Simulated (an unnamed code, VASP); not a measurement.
# Cross-check of ZrS2 between VASP and the unnamed code

Aim: how closely do two programs agree when they are given the same cell, functional and k mesh? The cell is taken from a series of VASP runs on this material, whose earlier steps may have relaxed, scaled or displaced it; both programs get it as it stands.

Method: plane waves, with VASP 6.6.1 beside it; relaxation of cell and atoms at LDA and relaxation of cell and atoms at PBE, in the unnamed code.

**1. Starting point**

It takes space group P-3m1 (No. 164, trigonal). The conventional cell has a = 3.595 Å, b = 3.595 Å, c = 5.648 Å, α = 90.00°, β = 90.00°, γ = 120.00°. Nearest to Zr lie 6 S at 2.53 Å. Nearest to S lie 3 Zr at 2.53 Å. Farther neighbours and most contacts between anions are not listed.

**2. The unnamed code: relaxation of cell and atoms, LDA**

The unnamed code runs on its default PAW (the set named soft_2) files.

The relaxed volume is the usual yardstick between codes: its relative difference is about their pressure difference at one cell divided by the bulk modulus.

Contents of input.yaml:

```yaml
crystal:
  lattice:
    - [3.5953667038, 0.0, 0.0]
    - [-1.7976833519, 3.1136789014, 0.0]
    - [0.0, 0.0, 5.6476398303]
  atoms:
    - { symbol: Zr, position: [0.0, 0.0, 0.0] }
    - { symbol: S, position: [0.3333333333, 0.6666666667, 0.2572637405] }
    - { symbol: S, position: [0.6666666667, 0.3333333333, 0.7427362595] }
hamiltonian:
  xc: lda
  pseudopotentials: { kind: paw }
kpoints:
  mp_grid: { grid: [10, 10, 6] }
scf:
  occupations: { method: gaussian, width: 0.03 }
relax:
  f_tol: 0.01
  max_steps: 60
  cell: { stress_tol: 0.05 }
output:
  forces: true
  stress: true
```

Started as:

```
$ dft run input.yaml --threads 4 --pin off --max-ram 9216MiB --backend cpu --events-out ev --progress --plain --runs-dir out
```

Numbers of over 12 decimals in the logs are rounded to 6 here.

Log:

```text
Engine: dft, aarch64-unknown-linux-gnu
Pseudopotentials: kind: paw
Pseudopotential: Zr, paw, valence charge 12, recommended cutoff 420 eV (normal), Zr.paw
Pseudopotential: S, paw, valence charge 6, recommended cutoff 420 eV (normal), S.paw
Functional definition: SPW92
  exchange = slater_x
  correlation = pw_c
Crystal: 3 atoms, lattice volume = 63.224 Å³
Basis set: ecut = 420 eV, 1231 PW (Γ)
Bands: 16, of which v1, the nominal top of the filled ones, is band 12 counted from 1 (11 counted from 0)
Symmetry: 12 space group operations
Space group: P-3m1 (ITA 164), of the structure as read, at distance tolerance 4.0e-5 Å
k-points: 72 of 600
Non-local potential: Zr, projectors of the file, l = 0: 3, l = 1: 2, l = 2: 2, l = 3: 2
Non-local potential: S, projectors of the file, l = 0: 2, l = 1: 2, l = 2: 2
PAW form: soft (Blöchl's): semilocal exchange-correlation on the pseudo side does not see the compensation charge
PAW frozen core: Zr, regenerated for the run's functional, and the local potential with it (the file was generated under x = pbe(κ = 0.804, μ = 0.219515), c = pbe(β = 0.066725))
PAW frozen core: S, regenerated for the run's functional, and the local potential with it (the file was generated under x = pbe(κ = 0.804, μ = 0.219515), c = pbe(β = 0.066725))
PAW one-centre angular grid: Zr, 590 points (default); XC on 64 Gauss nodes
PAW one-centre angular grid: S, 110 points (default); XC on 64 Gauss nodes
Initial density: superposition of atomic densities (neutral atoms: chi_scale 0, normalization atom), corrected by the library's trained network
Initial wavefunctions: pseudopotential atomic-orbital guess
Functional: x = slater, c = lda
SCF iter   1: F=—  HF=-5821.283548 eV  |F-HF|=—  |Δ(HF+E_count)|=         —  Δρ=6.63e-3  dr2=4.02e-2  ethr=1.77e-3  ⟨swp⟩=5.8  Hψ=6444  notcnv=0
preconditioner: auto → Resta (q_TF=auto, 2.322 Å⁻¹)  ε∞=6.6  [insulator: Δε(μ)=0.376 eV  Ē_g=7.881 eV  σ=0.030 eV  W_gap=1.00  n_scr=22 (ndim 8)  ℏωp=18.7 eV  f_vac=0.007  D(μ)=0.00/eV (n_scr^D=0)  ε∞_Penn≈6.6]
SCF iter   2: F=—  HF=-5821.276312 eV  |F-HF|=—  |Δ(HF+E_count)|=   7.24e-3  Δρ=2.97e-3  dr2=2.75e-3  ethr=1.68e-4  ⟨swp⟩=2.0  Hψ=2002  notcnv=0
SCF iter   3: F=—  HF=-5821.275845 eV  |F-HF|=—  |Δ(HF+E_count)|=   4.67e-4  Δρ=1.31e-3  dr2=6.84e-4  ethr=1.15e-5  ⟨swp⟩=1.0  Hψ=1152  notcnv=0
SCF iter   4: F=—  HF=-5821.275751 eV  |F-HF|=—  |Δ(HF+E_count)|=   9.38e-5  Δρ=1.40e-4  dr2=2.28e-5  ethr=2.85e-6  ⟨swp⟩=1.7  Hψ=1465  notcnv=0
SCF iter   5: F=—  HF=-5821.275752 eV  |F-HF|=—  |Δ(HF+E_count)|=   8.27e-7  Δρ=3.72e-5  dr2=1.03e-6  ethr=9.48e-8  ⟨swp⟩=2.5  Hψ=1773  notcnv=0
SCF iter   6: F=-5821.275752 eV  HF=-5821.275752 eV  |F-HF|=6.49e-9  |Δ(HF+E_count)|=   4.18e-7  Δρ=5.36e-6  dr2=2.39e-8  ethr=4.17e-10  ⟨swp⟩=5.0  Hψ=4322  notcnv=0
SCF 1 converged in 6 iterations: F = -5821.275752 eV  dr2 = 2.39e-8
  greatest PAW one-centre occupation: 0.997 electrons in one spin orbital (limit 2), on the Zr atom at site 0 (counted from 0), in its partial waves of l = 0
relax step   1: F+E_penalty+E_count = -5821.27575199 eV  Δ(F+E_penalty+E_count) = +0.000e0 eV  max|allowed force component| = 1.783e-2 eV/Å  Δτ_max = 0.0000 Å  P = -0.071 GPa  Ω = 63.224 Å³  (6 SCF iters, dr2 threshold 1.00e-7 eV, accepted)
[...]
relax step   2: F+E_penalty+E_count = -5821.27571761 eV  Δ(F+E_penalty+E_count) = +3.438e-5 eV  max|allowed force component| = 2.248e-2 eV/Å  Δτ_max = 0.0056 Å  P = +0.062 GPa  Ω = 63.353 Å³  energy of the carried Pulay correction = -1.561e-5 eV  (5 SCF iters, dr2 threshold 1.99e-8 eV, rejected (line search))
[...]
relax step   3: F+E_penalty+E_count = -5821.27577993 eV  Δ(F+E_penalty+E_count) = -2.794e-5 eV  max|allowed force component| = 4.884e-4 eV/Å  Δτ_max = 0.0023 Å  P = -0.001 GPa  Ω = 63.269 Å³  energy of the carried Pulay correction = -5.462e-6 eV  (7 SCF iters, accepted)
[...]
relax step   4: F+E_penalty+E_count = -5821.27578665 eV  Δ(F+E_penalty+E_count) = -6.719e-6 eV  max|allowed force component| = 4.888e-4 eV/Å  Δτ_max = 0.0000 Å  P = -0.001 GPa  Ω = 63.269 Å³  stress off target by 6.20e-3 GPa  SCF on the basis re-selected at this cell (its energy is not comparable with the rows above)  (3 SCF iters)
basis re-selected at this cell: Δ(F+E_penalty+E_count) = -6.719e-6 eV, ΔP = +0.000 GPa vs the last step (what re-selecting the basis moved, of the pressure what is left beyond the Pulay correction that the steps carried, after the strain that the cell walked since its last selection, with what the two solves' SCF thresholds leave and, on support functions, any second-order correction that the steps lacked; it is no m [...]
SCF converged after 3 iterations
Free energy (F): -5821.275787 eV
Harris-Foulkes:  -5821.275787 eV  (|F-HF|=5.46e-12)
Internal energy: -5821.275787 eV  (E = F + TS)
E sigma→0 (E₀):  -5821.275787 eV
Fermi energy:    8.299543 eV
--- Per-component energies (eV) ---
  E_band       = -146.573467
  E_kinetic    = 549.928690
  E_local      = -1204.001839  (includes V_loc(G=0)·N_el)
  E_nonlocal   = 141.060213
  E_hartree    = 414.164040
  E_xc         = -354.624693
  E_vxc        = -368.146388  (∫ρ·V_xc dr)
  E_paw        = -3986.196588  (= ΣΔE_a)
  E_vpaw       = -93.742240  (= ΣTr[D̂ρ^β])
  E_aug_tail   = 0.000025  (compensation charges beyond the density's cutoff)
  E_ewald      = -1382.282431
  E_core_change = 0.676796  (= ΣΔE_core)
  E_smearing   = -0.000000  (= −TS)
  E_closure    = 0.000000  (closes the sum)
  Σ components = -5821.275787   (vs F -5821.275787, Δ=0.00e0)
--- Forces (eV/Å), atoms counted from 1 ---
  atom   1  Zr     0.00000000    -0.00000000     0.00000000
  atom   2  S     -0.00000000    -0.00000000    -0.00048883
  atom   3  S     -0.00000000     0.00000000     0.00048883
  max |Σ_I F_I| component: 3.70e-17 eV/Å
--- Stress (GPa, compression-positive) ---
       -0.003953       0.000000       0.000000
        0.000000      -0.003953       0.000000
        0.000000       0.000000       0.006198
  P = ⅓ Tr σ = -0.0006 GPa (-0.006 kbar)
--- Relaxed structure (3 steps of the walk, 2 accepted, 1 SCFs on fresh bases) ---
  F+E_penalty+E_count = -5821.27578665 eV   max|allowed force component| = 4.888e-4 eV/Å   (the final SCF, on the basis selected at the relaxed cell)
  cell:  # Å, volume = 63.2692 Å³
    - [3.595406, 0.0, 1.8612351772692934e-19]
    - [-1.797703, 3.113713, 0]
    - [2.9236477908111865e-19, 0.0, 5.651528]
  atoms:
    - { symbol: Zr, position: [0, 0, 0.0] }
    - { symbol: S, position: [0.333333, 0.666667, 0.256852] }
    - { symbol: S, position: [0.666667, 0.333333, 0.743148] }
```

The job ended after 3.8 s (4 threads of Arm Neoverse V2, shared host; peak memory 0.39 GiB; 12 s of CPU time).

**3. VASP: relaxation of cell and atoms, LDA**

The same cell, functional (in two slightly different forms), mesh and smearing now go to VASP, with its own data sets and cutoff.

Lines of VASP's logs that name or quote its potential files are left out.

Contents of INCAR:

```
SYSTEM = ZrS2
PREC = Accurate
ENCUT = 450
EDIFF = 1E-07
NELM = 100
ISMEAR = 0
SIGMA = 0.03
LREAL = .FALSE.
ALGO = Normal
GGA = CA
NBANDS = 18
LORBIT = 11
LWAVE = .FALSE.
LCHARG = .FALSE.
KPAR = 2
IBRION = 2
NSW = 50
ISIF = 3
EDIFFG = -0.002
```

Contents of POSCAR:

```
ZrS2
1.0
    3.5953667038      0.0000000000      0.0000000000
   -1.7976833519      3.1136789014      0.0000000000
    0.0000000000      0.0000000000      5.6476398303
Zr S
1 2
Direct
    0.0000000000      0.0000000000      0.0000000000
    0.3333333333      0.6666666667      0.2572637405
    0.6666666667      0.3333333333      0.7427362595
```

Contents of KPOINTS:

```
Automatic mesh
0
Gamma
10 10 6
0 0 0
```

The projector-augmented-wave data sets are Zr_sv and S (LDA family, release 64).

Started as:

```
$ mpirun -np 2 vasp_std
```

Log:

```text
[banner, memory and clock lines left out]
running    2 mpi-ranks, on    1 nodes
 distrk:  each k-point on    1 cores,    2 groups
 distr:  one band on    1 cores,    1 groups

 POSCAR found type information on POSCAR ZrS
 POSCAR found :  2 types and       3 ions
 LDA part: xc-table for (Slater(with rela. corr.)+CA(PZ))
 , standard interpolation
 POSCAR, INCAR and KPOINTS ok, starting setup
 FFT: planning ... GRIDC
 FFT: planning ... GRID_SOFT
 FFT: planning ... GRID
 WAVECAR not read
 entering main loop
       N       E                     dE             d eps       ncg     rms          rms(c)
DAV:   1     0.149583726782E+03    0.14958E+03   -0.11282E+04  2592   0.111E+03
DAV:   2    -0.168789640672E+02   -0.16646E+03   -0.16354E+03  3338   0.276E+02
DAV:   3    -0.251623304978E+02   -0.82834E+01   -0.82512E+01  4286   0.567E+01
DAV:   4    -0.253280759966E+02   -0.16575E+00   -0.16559E+00  3662   0.724E+00
DAV:   5    -0.253328934217E+02   -0.48174E-02   -0.48167E-02  3978   0.101E+00    0.176E+01
DAV:   6    -0.234942778162E+02    0.18386E+01   -0.62184E+00  2978   0.141E+01    0.845E+00
DAV:   7    -0.234051906723E+02    0.89087E-01   -0.58366E-01  3742   0.425E+00    0.388E+00
DAV:   8    -0.233991836288E+02    0.60070E-02   -0.81946E-02  3414   0.167E+00    0.717E-01
DAV:   9    -0.233975581104E+02    0.16255E-02   -0.97327E-03  2918   0.682E-01    0.446E-01
DAV:  10    -0.233976415813E+02   -0.83471E-04   -0.18599E-03  3464   0.321E-01    0.310E-01
DAV:  11    -0.233975781519E+02    0.63429E-04   -0.13769E-04  3304   0.945E-02    0.597E-02
DAV:  12    -0.233975794127E+02   -0.12608E-05   -0.28324E-05  3138   0.335E-02    0.253E-02
DAV:  13    -0.233975779706E+02    0.14421E-05   -0.65181E-06  2932   0.144E-02    0.765E-03
DAV:  14    -0.233975779809E+02   -0.10332E-07   -0.26385E-07  3072   0.297E-03
   1 F= -.23397578E+02 E0= -.23397578E+02  d E =-.233976E+02
 curvature:   0.00 expect dE= 0.000E+00 dE for cont linesearch  0.000E+00
 trial: gam= 0.00000 g(F)=  0.448E-06 g(S)=  0.118E-05 ort = 0.000E+00 (trialstep = 0.100E+01)
 search vector abs. value=  0.163E-05
 bond charge predicted
       N       E                     dE             d eps       ncg     rms          rms(c)
DAV:   1    -0.233975845201E+02   -0.65495E-05   -0.23031E-04  2986   0.129E-01    0.285E-02
DAV:   2    -0.233975791441E+02    0.53760E-05   -0.16810E-05  3036   0.359E-02    0.937E-03
DAV:   3    -0.233975778181E+02    0.13260E-05   -0.52311E-06  3914   0.145E-02    0.339E-03
DAV:   4    -0.233975778956E+02   -0.77561E-07   -0.26363E-07  3100   0.300E-03
   2 F= -.23397578E+02 E0= -.23397578E+02  d E =0.853029E-07
 trial-energy change:    0.000000  1 .order   -0.000000   -0.000002    0.000001
 step:   0.3994(harm=  0.6221)  dis= 0.00004  next Energy=   -23.397578 (dE=-0.299E-06)
 bond charge predicted
       N       E                     dE             d eps       ncg     rms          rms(c)
DAV:   1    -0.233975807083E+02   -0.28903E-05   -0.85767E-05  2920   0.777E-02    0.178E-02
DAV:   2    -0.233975788734E+02    0.18349E-05   -0.62501E-06  3022   0.217E-02    0.618E-03
DAV:   3    -0.233975783666E+02    0.50680E-06   -0.17555E-06  3776   0.865E-03    0.172E-03
DAV:   4    -0.233975783817E+02   -0.15103E-07   -0.70953E-08  1812   0.180E-03
   3 F= -.23397578E+02 E0= -.23397578E+02  d E =-.400787E-06
 curvature:  -0.20 expect dE=-0.393E-07 dE for cont linesearch -0.285E-08
 trial: gam= 0.21191 g(F)=  0.174E-07 g(S)=  0.176E-06 ort =-0.151E-06 (trialstep = 0.880E+00)
 search vector abs. value=  0.203E-06
 reached required accuracy - stopping structural energy minimisation
```

From OUTCAR (step 3):

```text
ion  position               nearest neighbor table
   1  0.000  0.000  0.000-   2 2.53   3 2.53   2 2.53   3 2.53   3 2.53   2 2.53
   2  0.333  0.667  0.257-   1 2.53   1 2.53   1 2.53
   3  0.667  0.333  0.743-   1 2.53   1 2.53   1 2.53

  LATTYP: Found a hexagonal cell.
 ALAT       =     3.5953667038
 C/A-ratio  =     1.5708105169

 Subroutine GETGRP returns: Found 12 space group operations
 (whereof 12 operations were pure point group operations)

The static configuration has the point symmetry D_3d.

 Found     72 irreducible k-points:

   k-points           NKPTS =     72   k-points in BZ     NKDIM =     72   number of bands    NBANDS=     18

   dimension x,y,z NGX =    28 NGY =   28 NGZ =   40
   dimension x,y,z NGXF=    56 NGYF=   56 NGZF=   80

   ENCUT  =  450.0 eV  33.07 Ry    5.75 a.u.   6.22  6.22  9.77*2*pi/ulx,y,z

   NELECT =      24.0000    total number of electrons

 k-points in reciprocal lattice and weights: Automatic mesh
   0.00000000  0.00000000  0.00000000       0.002
   0.10000000  0.00000000  0.00000000       0.010
   0.20000000  0.00000000  0.00000000       0.010
   0.30000000  0.00000000  0.00000000       0.010
   0.40000000  0.00000000  0.00000000       0.010
   0.50000000  0.00000000  0.00000000       0.005
   0.10000000  0.10000000  0.00000000       0.010
   0.20000000  0.10000000  0.00000000       0.020
   0.30000000  0.10000000  0.00000000       0.020
[...]
0.40000000  0.20000000  0.50000000       0.010
   0.30000000  0.30000000  0.50000000       0.010

 average (electrostatic) potential at core
       1 -78.0794       2 -85.6822       3 -85.6822

 E-fermi :   5.7106

 k-point     1 :       0.0000    0.0000    0.0000
  band No.  band energies     occupation
    ...
      8       2.4451      2.00000
      9       2.4451      2.00000
     10       5.2979      2.00000
     11       5.2979      2.00000
     12       5.5392      2.00000
     13       6.8295      0.00000
     14       6.8295      0.00000
     15       7.5091      0.00000
     16      10.1758      0.00000
     17      10.1758      0.00000
    ...

 k-point     2 :       0.1000    0.0000    0.0000
  band No.  band energies     occupation
    ...
      8       2.3437      2.00000
      9       2.5135      2.00000
     10       4.5637      2.00000
     11       4.9671      2.00000
     12       5.4935      2.00000
     13       6.9091      0.00000
     14       7.1941      0.00000
     15       7.6326      0.00000
     16       9.9095      0.00000
     17      10.1746      0.00000
    ...

 k-point     3 :       0.2000    0.0000    0.0000
  band No.  band energies     occupation
    ...
      8       2.1798      2.00000
      9       2.6715      2.00000
     10       3.2675      2.00000
     11       4.4563      2.00000
     12       5.1272      2.00000
     13       6.7369      0.00000
     14       7.7667      0.00000
     15       8.0100      0.00000
     16      10.1388      0.00000
     17      10.3239      0.00000
    ...

  Total       -0.0023397     -0.0023397      0.0000527      0.0000000      0.0000000      0.0000000
  in kB       -0.0592848     -0.0592848      0.0013359      0.0000000      0.0000000      0.0000000
  external PRESSURE =      -0.0390779 kB  Pullay stress =       0.0000000 kB

  energy-cutoff  :      450.00
  volume of cell :       63.23
      direct lattice vectors                 reciprocal lattice vectors
     3.595442048 -0.000000000 -0.000000000     0.278129917  0.160578383 -0.000000000
    -1.797721024  3.113744152  0.000000000     0.000000000  0.321156765 -0.000000000
     0.000000000  0.000000000  5.647901363     0.000000000 -0.000000000  0.177056916

 POSITION                                       TOTAL-FORCE (eV/Angst)
 -----------------------------------------------------------------------------------
      0.00000      0.00000      0.00000        -0.000000      0.000000      0.000000
     -0.00000      2.07583      1.45304         0.000000      0.000000      0.000425
      1.79772      1.03791      4.19486        -0.000000     -0.000000     -0.000425
 -----------------------------------------------------------------------------------
    total drift:                               -0.000000     -0.000000     -0.000000

  FREE ENERGIE OF THE ION-ELECTRON SYSTEM (eV)
  ---------------------------------------------------
  free  energy   TOTEN  =       -23.3975783817 eV

  energy  without entropy=      -23.3975783817  energy(sigma->0) =      -23.39757838

 reached required accuracy - stopping structural energy minimisation

 total charge
# of ion       s       p       d       tot
------------------------------------------
    1        2.181   6.030   1.525   9.736
    2        1.346   2.404   0.000   3.750
    3        1.346   2.404   0.000   3.750
--------------------------------------------------
tot          4.873  10.839   1.525  17.237

[... 3 further parts left out ...]
```

The run keeps the 12 symmetry operations of its start, so it cannot find a distortion of lower symmetry.

**4. Side by side**

Known differences besides the potentials themselves: the two LDA forms differ slightly; both relaxations stop at a tolerance, which leaves soft axes loose, and VASP keeps its plane-wave basis; the cutoff is 420 eV in the unnamed code and 450 eV in VASP; VASP's log shows a relativistic correction to its local exchange, the unnamed code's none; the unnamed code adds a Pulay correction to the stress that steers its cell, VASP none. Total energies have different zeros and are not compared.

Both answers:

| quantity | unnamed code | VASP | difference |
| --- | --- | --- | --- |
| volume (Å³) | 63.27 | 63.23 | +0.06 % |
| edge a after relaxation, in the typed setting (Å) | 3.595 | 3.595 | +0.00 % |
| edge c after relaxation, in the typed setting (Å) | 5.652 | 5.648 | +0.06 % |

The walks stopped with 0.00 GPa left in the unnamed code and 0.00 GPa in VASP; each walk ends within a tolerance, so the volume difference is uncertain by about these residues over the bulk modulus, most in soft cells.

(Part 1 of 2 ends here.)

[Lines on the potential files, build, host, timing and source positions are cut from VASP's logs without a mark.]

[Logs are printed without paths, hosts, clocks, repeated set-up lines and the standing remarks that a program may print on its own settings, such as how far it seeks lower states.]

[Hosts, paths, dates, database ids (printed as entryN), source tags and the programs' standing remarks are cut or masked in the printed files.]
